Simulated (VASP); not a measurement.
# BaScO2F (P4/mmm) in VASP: notebook

Runs on BaScO2F. Level: PBEsol. Tasks: single point.

All numbers are computed with VASP 6.6.1; they aren't measurements. Logs are shortened: lines on timing, memory, paths and dates and some standing lists are left out, and cuts for length are marked.

### Step 1. The cell of the first run

Symmetry: P4/mmm, No. 123, tetragonal system. Conventional cell: a = 3.576 Å, b = 3.576 Å, c = 4.211 Å, α = 90.00°, β = 90.00°, γ = 90.00°. Ba (site symmetry 4/mmm) has 4 F at 2.53 Å and 8 O at 2.76 Å and 8 Sc at 3.29 Å within 3.3 Å. Within 2.4 Å of Sc (site symmetry 4/mmm) lie 4 O at 1.79 Å and 2 F at 2.11 Å. O (site symmetry mmm) has 2 Sc at 1.79 Å within 2.4 Å. Within 2.8 Å of F (site symmetry 4/mmm) lie 2 Sc at 2.11 Å and 4 Ba at 2.53 Å and 8 O at 2.76 Å.

### Step 2. Single point, PBEsol (strain -0.1500 x Voigt [1, 1, 0, 0, 0, 0])

INCAR

```
SYSTEM = BaScO2F
ALGO = Normal
EDIFF = 1E-6
ENCUT = 520
GGA = PS
ISIF = 2
ISMEAR = 0
LASPH = .True.
LCHARG = .False.
LREAL = .False.
LWAVE = .False.
NBANDS = 28
NELM = 100
PREC = Accurate
SIGMA = 0.05
```

KPOINTS

```
k-points
0
Gamma
  6 6 6
  0 0 0
```

POSCAR

```
BaScO2F
1.0
    3.5759049500      0.0000000000      0.0000000000
    0.0000000000      3.5759049500      0.0000000000
    0.0000000000      0.0000000000      4.2114130000
Ba Sc O F
1 1 2 1
Direct
    0.5000000000      0.5000000000      0.5000000000
    0.0000000000      0.0000000000      0.0000000000
    0.5000000000      0.0000000000      0.0000000000
    0.0000000000      0.5000000000      0.0000000000
    0.0000000000      0.0000000000      0.5000000000
```

Potentials or basis: VASP PAW PBE potentials, release 64 (Ba_sv, Sc_sv, O, F).

Command:

```sh
$ cat potpaw_PBE.64/Ba_sv/POTCAR potpaw_PBE.64/Sc_sv/POTCAR potpaw_PBE.64/O/POTCAR potpaw_PBE.64/F/POTCAR > POTCAR
$ mpirun -np 1 vasp_std > vasp.out
```

OUTCAR:

```text
SYSTEM = BaScO2F
   EDIFF = 1E-6
   ENCUT = 520
   GGA = PS
   ISIF = 2
   ISMEAR = 0
   LASPH = .True.
   LREAL = .False.
   NELM = 100
   PREC = Accurate

 ion  position               nearest neighbor table
   1  0.500  0.500  0.500-   5 2.53   5 2.53   5 2.53   5 2.53   4 2.76   3 2.76   4 2.76   3 2.76
                             4 2.76   3 2.76   4 2.76   3 2.76   2 3.29   2 3.29   2 3.29   2 3.29
   2  0.000  0.000  0.000-   3 1.79   4 1.79   4 1.79   3 1.79   5 2.11   5 2.11   1 3.29   1 3.29
                             1 3.29   1 3.29   1 3.29   1 3.29   1 3.29   1 3.29
   3  0.500  0.000  0.000-   2 1.79   2 1.79   1 2.76   1 2.76   1 2.76   1 2.76
   4  0.000  0.500  0.000-   2 1.79   2 1.79   1 2.76   1 2.76   1 2.76   1 2.76
   5  0.000  0.000  0.500-   2 2.11   2 2.11   1 2.53   1 2.53   1 2.53   1 2.53

  LATTYP: Found a simple tetragonal cell.
 ALAT       =     3.5759049500
 C/A-ratio  =     1.1777195029

  Lattice vectors:

 A1 = (   3.5759049500,   0.0000000000,   0.0000000000)
 A2 = (   0.0000000000,   3.5759049500,   0.0000000000)
 A3 = (   0.0000000000,   0.0000000000,   4.2114130000)

Analysis of symmetry for initial positions (statically):
=====================================================================
 Subroutine PRICEL returns:
 Original cell was already a primitive cell.

 Routine SETGRP: Setting up the symmetry group for a
 simple tetragonal supercell.

 Subroutine GETGRP returns: Found 16 space group operations
 (whereof 16 operations were pure point group operations)
 out of a pool of 16 trial point group operations.

The static configuration has the point symmetry D_4h.

Analysis of symmetry for dynamics (positions and initial velocities):
=====================================================================
 Subroutine PRICEL returns:
 Original cell was already a primitive cell.

 Routine SETGRP: Setting up the symmetry group for a
 simple tetragonal supercell.

 Subroutine GETGRP returns: Found 16 space group operations
 (whereof 16 operations were pure point group operations)
 out of a pool of 16 trial point group operations.

The dynamic configuration has the point symmetry D_4h.

 Subroutine INISYM returns: Found 16 space group operations
 (whereof 16 operations are pure point group operations),
 and found     1 'primitive' translations

----------------------------------------------------------------------------------------

                                     Primitive cell

  volume of cell :      53.8517

  direct lattice vectors                    reciprocal lattice vectors
     3.575904950  0.000000000  0.000000000     0.279649491  0.000000000  0.000000000
     0.000000000  3.575904950  0.000000000     0.000000000  0.279649491  0.000000000
     0.000000000  0.000000000  4.211413000     0.000000000  0.000000000  0.237449996

  length of vectors
     3.575904950  3.575904950  4.211413000     0.279649491  0.279649491  0.237449996

  position of ions in fractional coordinates (direct lattice)
     0.500000000  0.500000000  0.500000000
     0.000000000  0.000000000  0.000000000
     0.500000000  0.000000000  0.000000000
     0.000000000  0.500000000  0.000000000
     0.000000000  0.000000000  0.500000000

  ion indices of the primitive-cell ions
   primitive index   ion index
                 1           1
                 2           2
                 3           3
                 4           4
                 5           5

----------------------------------------------------------------------------------------

 KPOINTS: k-points

Automatic generation of k-mesh.
 Grid dimensions read from file:
 generate k-points for:    6    6    6

 Generating k-lattice:

  Cartesian coordinates                     Fractional coordinates (reciprocal lattice)
     0.046608249  0.000000000  0.000000000     0.166666667  0.000000000  0.000000000
     0.000000000  0.046608249  0.000000000     0.000000000  0.166666667  0.000000000
     0.000000000  0.000000000  0.039574999     0.000000000  0.000000000  0.166666667

  Length of vectors
     0.046608249  0.046608249  0.039574999

  Shift w.r.t. Gamma in fractional coordinates (k-lattice)
     0.000000000  0.000000000  0.000000000

 Subroutine IBZKPT returns following result:
 ===========================================

 Found     40 irreducible k-points:

 Following reciprocal coordinates:
            Coordinates               Weight
  0.000000  0.000000  0.000000      1.000000
  0.166667  0.000000  0.000000      4.000000
  0.333333  0.000000  0.000000      4.000000
  0.500000  0.000000  0.000000      2.000000
  0.166667  0.166667  0.000000      4.000000
  0.333333  0.166667  0.000000      8.000000
[... 16 lines left out ...]
  0.333333  0.000000  0.333333      8.000000
  0.500000  0.000000  0.333333      4.000000
 [... further k-points ...]
   k-points           NKPTS =     40   k-points in BZ     NKDIM =     40   number of bands    NBANDS=     28
   number of dos      NEDOS =    301   number of ions     NIONS =      5
   total plane-waves  NPLWV =  25088
   dimension x,y,z NGX =    28 NGY =   28 NGZ =   32
   dimension x,y,z NGXF=    56 NGYF=   56 NGZF=   64
   ions per type =               1   1   2   1
   NGX,Y,Z   is equivalent  to a cutoff of  13.02, 13.02, 12.63 a.u.
   NGXF,Y,Z  is equivalent  to a cutoff of  26.03, 26.03, 25.26 a.u.
 SYSTEM =  BaScO2F
   PREC   = accura    normal or accurate (medium, high low for compatibility)
   ISTART =      0    job   : 0-new  1-cont  2-samecut
   ICHARG =      2    charge: 1-file 2-atom 10-const
   ISPIN  =      1    spin polarized calculation?
   LNONCOLLINEAR =      F non collinear calculations
   LSORBIT =      F    spin-orbit coupling
   LASPH  =      T    aspherical Exc in radial PAW
   ENCUT  =  520.0 eV  38.22 Ry    6.18 a.u.   6.65  6.65  7.83*2*pi/ulx,y,z
   NELM   =    100;   NELMIN=  2; NELMDL= -5     # of ELM steps
   EDIFF  = 0.1E-05   stopping-criterion for ELM
   LREAL  =      F    real-space projection
   EDIFFG = 0.1E-04   stopping-criterion for IOM
   NSW    =      0    number of steps for IOM
   IBRION =     -1    ionic relax: 0-MD 1-quasi-New 2-CG
   NFREE  =      0    steps in history (QN), initial steepest desc. (CG)
   ISIF   =      2    stress and relaxation
   ISYM   =      2    0-nonsym 1-usesym 2-fastsym
   POTIM  = 0.5000    time-step for ionic-motion
   TEBEG  =    0.0;   TEEND  =   0.0 temperature during run
   PSTRESS=    0.0 pullay stress
   NELECT =      40.0000    total number of electrons
   NUPDOWN=      -1.0000    fix difference up-down
   EMIN   =  10.00;   EMAX   =-10.00  energy-range for DOS
   EFERMI =   0.00;   METHOD = LEGACY
   ISMEAR =     0;   SIGMA  =   0.05  broadening in eV -4-tet -1-fermi 0-gaus
   EFERMI_NEDOS =   21; number of points for ismear=-14 and -15
   IALGO  =     38    algorithm
   IMIX   =      4    mixing-type and parameters
     AMIX     =   0.40;   BMIX     =  1.00
     AMIX_MAG =   1.60;   BMIX_MAG =  1.00
  volume/ion in A,a.u.               =      10.77        72.68
  Fermi-wavevector in a.u.,A,eV,Ry     =   1.482614  2.801735 29.907588  2.198146
  Thomas-Fermi vector in A             =   2.596379
   LORBIT       =      0    0 simple, 1 ext, 2 COOP (PROOUT), +10 PAW based schemes
   GGA     = PS    functional components
   LHFCALC =     F    Hartree Fock is set to
   AEXX    =    0.0000 exact exchange contribution
   IVDW    =     0    specifies the selected vdW correction
   LEPSILON=     F    determine dielectric tensor
   LRPA    =     F    only Hartree local field effects (RPA)
 non-spin polarized calculation
 Gauss-broadening in eV      SIGMA  =   0.05
  energy-cutoff  :      520.00
  volume of cell :       53.85
 maximum number of plane-waves:      1479
 NGX is ok and might be reduce to    28
   NGX = 13   NGY = 13   NGZ = 15

 number of electron      40.0000012 magnetization

 Free energy of the ion-electron system (eV)
  ---------------------------------------------------
  ext. energy  EPLUGINS =         0.00000000
  ---------------------------------------------------
  free energy    TOTEN  =       -33.60360565 eV

  energy without entropy =      -33.60360565  energy(sigma->0) =      -33.60360565

 E-fermi :   6.3987     XC(G=0): -12.3411

 val. band max:        6.1471538405   @ k =   0.0000   0.0000   0.0000
 cond. band min:       7.5279819212   @ k =   0.0000   0.0000   0.0000
 fundamental gap:      1.3808280807
 Fermi energy:         6.3986900819

 k-point     1 :       0.0000    0.0000    0.0000
  band No.  band energies     occupation
      1     -40.3322      2.00000
      2     -21.7484      2.00000
      3     -19.6370      2.00000
      4     -19.6370      2.00000
      5     -19.5918      2.00000
      6     -19.0728      2.00000
[... 20 lines left out ...]
     27      14.0879      0.00000
     28      14.5456      0.00000

 k-point     2 :       0.1667    0.0000    0.0000
  band No.  band energies     occupation
      1     -40.3264      2.00000
      2     -21.6151      2.00000
      3     -19.8756      2.00000
      4     -19.6292      2.00000
      5     -19.5817      2.00000
      6     -19.2011      2.00000
[... 20 lines left out ...]
     27      14.1578      0.00000
     28      14.3234      0.00000

 k-point     3 :       0.3333    0.0000    0.0000
  band No.  band energies     occupation
      1     -40.3149      2.00000
      2     -21.2997      2.00000
      3     -20.2135      2.00000
      4     -19.6134      2.00000
      5     -19.6012      2.00000
      6     -19.5613      2.00000
[... 20 lines left out ...]
     27      13.2153      0.00000
     28      14.4560      0.00000

 k-point     4 :       0.5000    0.0000    0.0000
  band No.  band energies     occupation
      1     -40.3091      2.00000
      2     -21.1231      2.00000
      3     -20.1419      2.00000
      4     -20.0436      2.00000
      5     -19.6055      2.00000
      6     -19.5511      2.00000
[... 20 lines left out ...]
     27      13.6820      0.00000
     28      13.8499      0.00000

 k-point     5 :       0.1667    0.1667    0.0000
  band No.  band energies     occupation
      1     -40.3207      2.00000
      2     -21.4877      2.00000
      3     -19.8731      2.00000
      4     -19.8575      2.00000
      5     -19.5720      2.00000
      6     -19.3104      2.00000
[... 20 lines left out ...]
     27      14.0116      0.00000
     28      14.4367      0.00000

 k-point     6 :       0.3333    0.1667    0.0000
  band No.  band energies     occupation
      1     -40.3093      2.00000
      2     -21.1881      2.00000
      3     -20.2025      2.00000
      4     -19.8472      2.00000
      5     -19.6584      2.00000
      6     -19.5524      2.00000
[... 463 lines left out ...]
      5     -19.6307      2.00000
      6     -18.0923      2.00000
[... 20 lines left out ...]
     27      13.3256      0.00000
     28      14.4065      0.00000

 k-point    22 :       0.1667    0.0000    0.3333
  band No.  band energies     occupation
      1     -40.3221      2.00000
      2     -21.9500      2.00000
      3     -20.0530      2.00000
      4     -19.8014      2.00000
      5     -19.6233      2.00000
      6     -18.1441      2.00000
[... 20 lines left out ...]
     27      13.6618      0.00000
     28      14.4950      0.00000

 k-point    23 :       0.3333    0.0000    0.3333
  band No.  band energies     occupation
      1     -40.3108      2.00000
      2     -21.5559      2.00000
      3     -20.4900      2.00000
      4     -20.1081      2.00000
      5     -19.6084      2.00000
      6     -18.2383      2.00000
[... 20 lines left out ...]
     27      14.0685      0.00000
     28      14.5173      0.00000

 k-point    24 :       0.5000    0.0000    0.3333
  band No.  band energies     occupation
      1     -40.3051      2.00000
      2     -21.1399      2.00000
      3     -20.8784      2.00000
      4     -20.2954      2.00000
      5     -19.6009      2.00000
      6     -18.2797      2.00000
[... 20 lines left out ...]
     27      14.4643      0.00000
     28      14.8686      0.00000

 [... further k-points ...]

------------------------ aborting loop because EDIFF is reached ----------------------------------------

  FORCE on cell =-STRESS in cart. coord.  units (eV):
  Direction    XX          YY          ZZ          XY          YZ          ZX
  --------------------------------------------------------------------------------------
  -------------------------------------------------------------------------------------
  Total       37.2929552     37.2929552      7.2392604      0.0000000      0.0000000      0.0000000
  in kB     1109.5263368   1109.5263368    215.3798229      0.0000000      0.0000000      0.0000000
  external PRESSURE =     811.4774989 kB  Pullay stress =       0.0000000 kB

 VOLUME and BASIS-vectors are now :
 -----------------------------------------------------------------------------
  energy-cutoff  :      520.00
  volume of cell :       53.85
      direct lattice vectors                 reciprocal lattice vectors
     3.575904950  0.000000000  0.000000000     0.279649491  0.000000000  0.000000000
     0.000000000  3.575904950  0.000000000     0.000000000  0.279649491  0.000000000
     0.000000000  0.000000000  4.211413000     0.000000000  0.000000000  0.237449996

 POSITION                                       TOTAL-FORCE (eV/Angst)
 -----------------------------------------------------------------------------------
      1.78795      1.78795      2.10571         0.000000      0.000000      0.000000
      0.00000      0.00000      0.00000         0.000000      0.000000      0.000000
      1.78795      0.00000      0.00000         0.000000      0.000000      0.000000
      0.00000      1.78795      0.00000         0.000000      0.000000      0.000000
      0.00000      0.00000      2.10571         0.000000      0.000000      0.000000
 -----------------------------------------------------------------------------------
    total drift:                               -0.000000      0.000000     -0.000000

  FREE ENERGIE OF THE ION-ELECTRON SYSTEM (eV)
  ---------------------------------------------------
  free  energy   TOTEN  =       -33.6036056498 eV

  energy  without entropy=      -33.6036056498  energy(sigma->0) =      -33.60360565
```

It took 32 s on 1 thread of Intel Xeon 6975P-C (Granite Rapids), shared host; peak memory 0.21 GiB.

What came out:

```yaml
Free_energy: -33.6036 eV
Pressure: 81.1 GPa
Band_gap_on_the_k_mesh: 1.38 eV
```

Caveat: the cell differs from its parent crystal (strain -0.1500 x Voigt [1, 1, 0, 0, 0, 0]); the pressure is far from zero, so the cell isn’t at rest at this level; the potentials were made for another functional, which shifts forces and pressure; spin-orbit coupling is left out, which moves the levels of the heavy elements.

### Step 3. Single point, PBEsol (strain -0.1125 x Voigt [1, 1, 0, 0, 0, 0])

INCAR

```
SYSTEM = BaScO2F
ALGO = Normal
EDIFF = 1E-7
ENCUT = 520
GGA = PS
ISIF = 2
ISMEAR = 0
LASPH = .TRUE.
LCHARG = .FALSE.
LREAL = .FALSE.
LWAVE = .FALSE.
NBANDS = 28
NELM = 60
PREC = Accurate
SIGMA = 0.05
```

KPOINTS

```
k-points
0
G
  6 6 6
  0 0 0
```

POSCAR: that of step 2 with these lines changed.

```diff
@@ -2,4 +2,4 @@
 1.0
-    3.5759049500      0.0000000000      0.0000000000
-    0.0000000000      3.5759049500      0.0000000000
+    3.7336654625      0.0000000000      0.0000000000
+    0.0000000000      3.7336654625      0.0000000000
     0.0000000000      0.0000000000      4.2114130000
```

Potentials or basis: VASP PAW PBE potentials, release 64 (Ba_sv, Sc_sv, O, F).

Command:

```sh
$ cat potpaw_PBE.64/Ba_sv/POTCAR potpaw_PBE.64/Sc_sv/POTCAR potpaw_PBE.64/O/POTCAR potpaw_PBE.64/F/POTCAR > POTCAR
$ mpirun -np 1 vasp_std > vasp.out
```

It took 39 s on 1 thread of Intel Xeon 6975P-C (Granite Rapids), shared host; peak memory 0.22 GiB.

The run converged. Its results:

```
Free energy            : -36.1784 eV
Pressure               : 45.4 GPa
Band gap on the k mesh : 2.26 eV (least direct gap 2.40 eV)
```

Stress tensor (GPa, compression positive):
```
62.02  0.00  0.00
 0.00 62.02  0.00
 0.00  0.00 12.11
```

Levels at points of the mesh, in eV from the valence-band top:
| k point | band 18 | band 19 | band 20 | band 21 | band 22 | band 23 |
| --- | --- | --- | --- | --- | --- | --- |
| (0.00, 0.00, 0.00) | -1.71 | -0.13 | -0.13 | 2.26 | 2.88 | 2.88 |
| (0.50, 0.00, 0.00) | -2.65 | -2.55 | -0.62 | 3.72 | 4.65 | 5.86 |
| (0.50, 0.50, 0.00) | -4.13 | -4.13 | -0.07 | 4.33 | 6.33 | 6.33 |
| (0.00, 0.00, 0.50) | -2.73 | -0.18 | -0.18 | 4.26 | 4.40 | 4.59 |
| (0.50, 0.00, 0.50) | -1.81 | -1.54 | -0.68 | 4.27 | 5.29 | 5.57 |
| (0.50, 0.50, 0.50) | -2.45 | -2.45 | 0.00 | 4.55 | 5.04 | 5.04 |

Caveat: the cell differs from its parent crystal (strain -0.1125 x Voigt [1, 1, 0, 0, 0, 0]); the pressure is far from zero, so the cell isn’t at rest at this level; the potentials were made for another functional, which shifts forces and pressure; spin-orbit coupling is left out, which moves the levels of the heavy elements. A k mesh can miss the band edges.
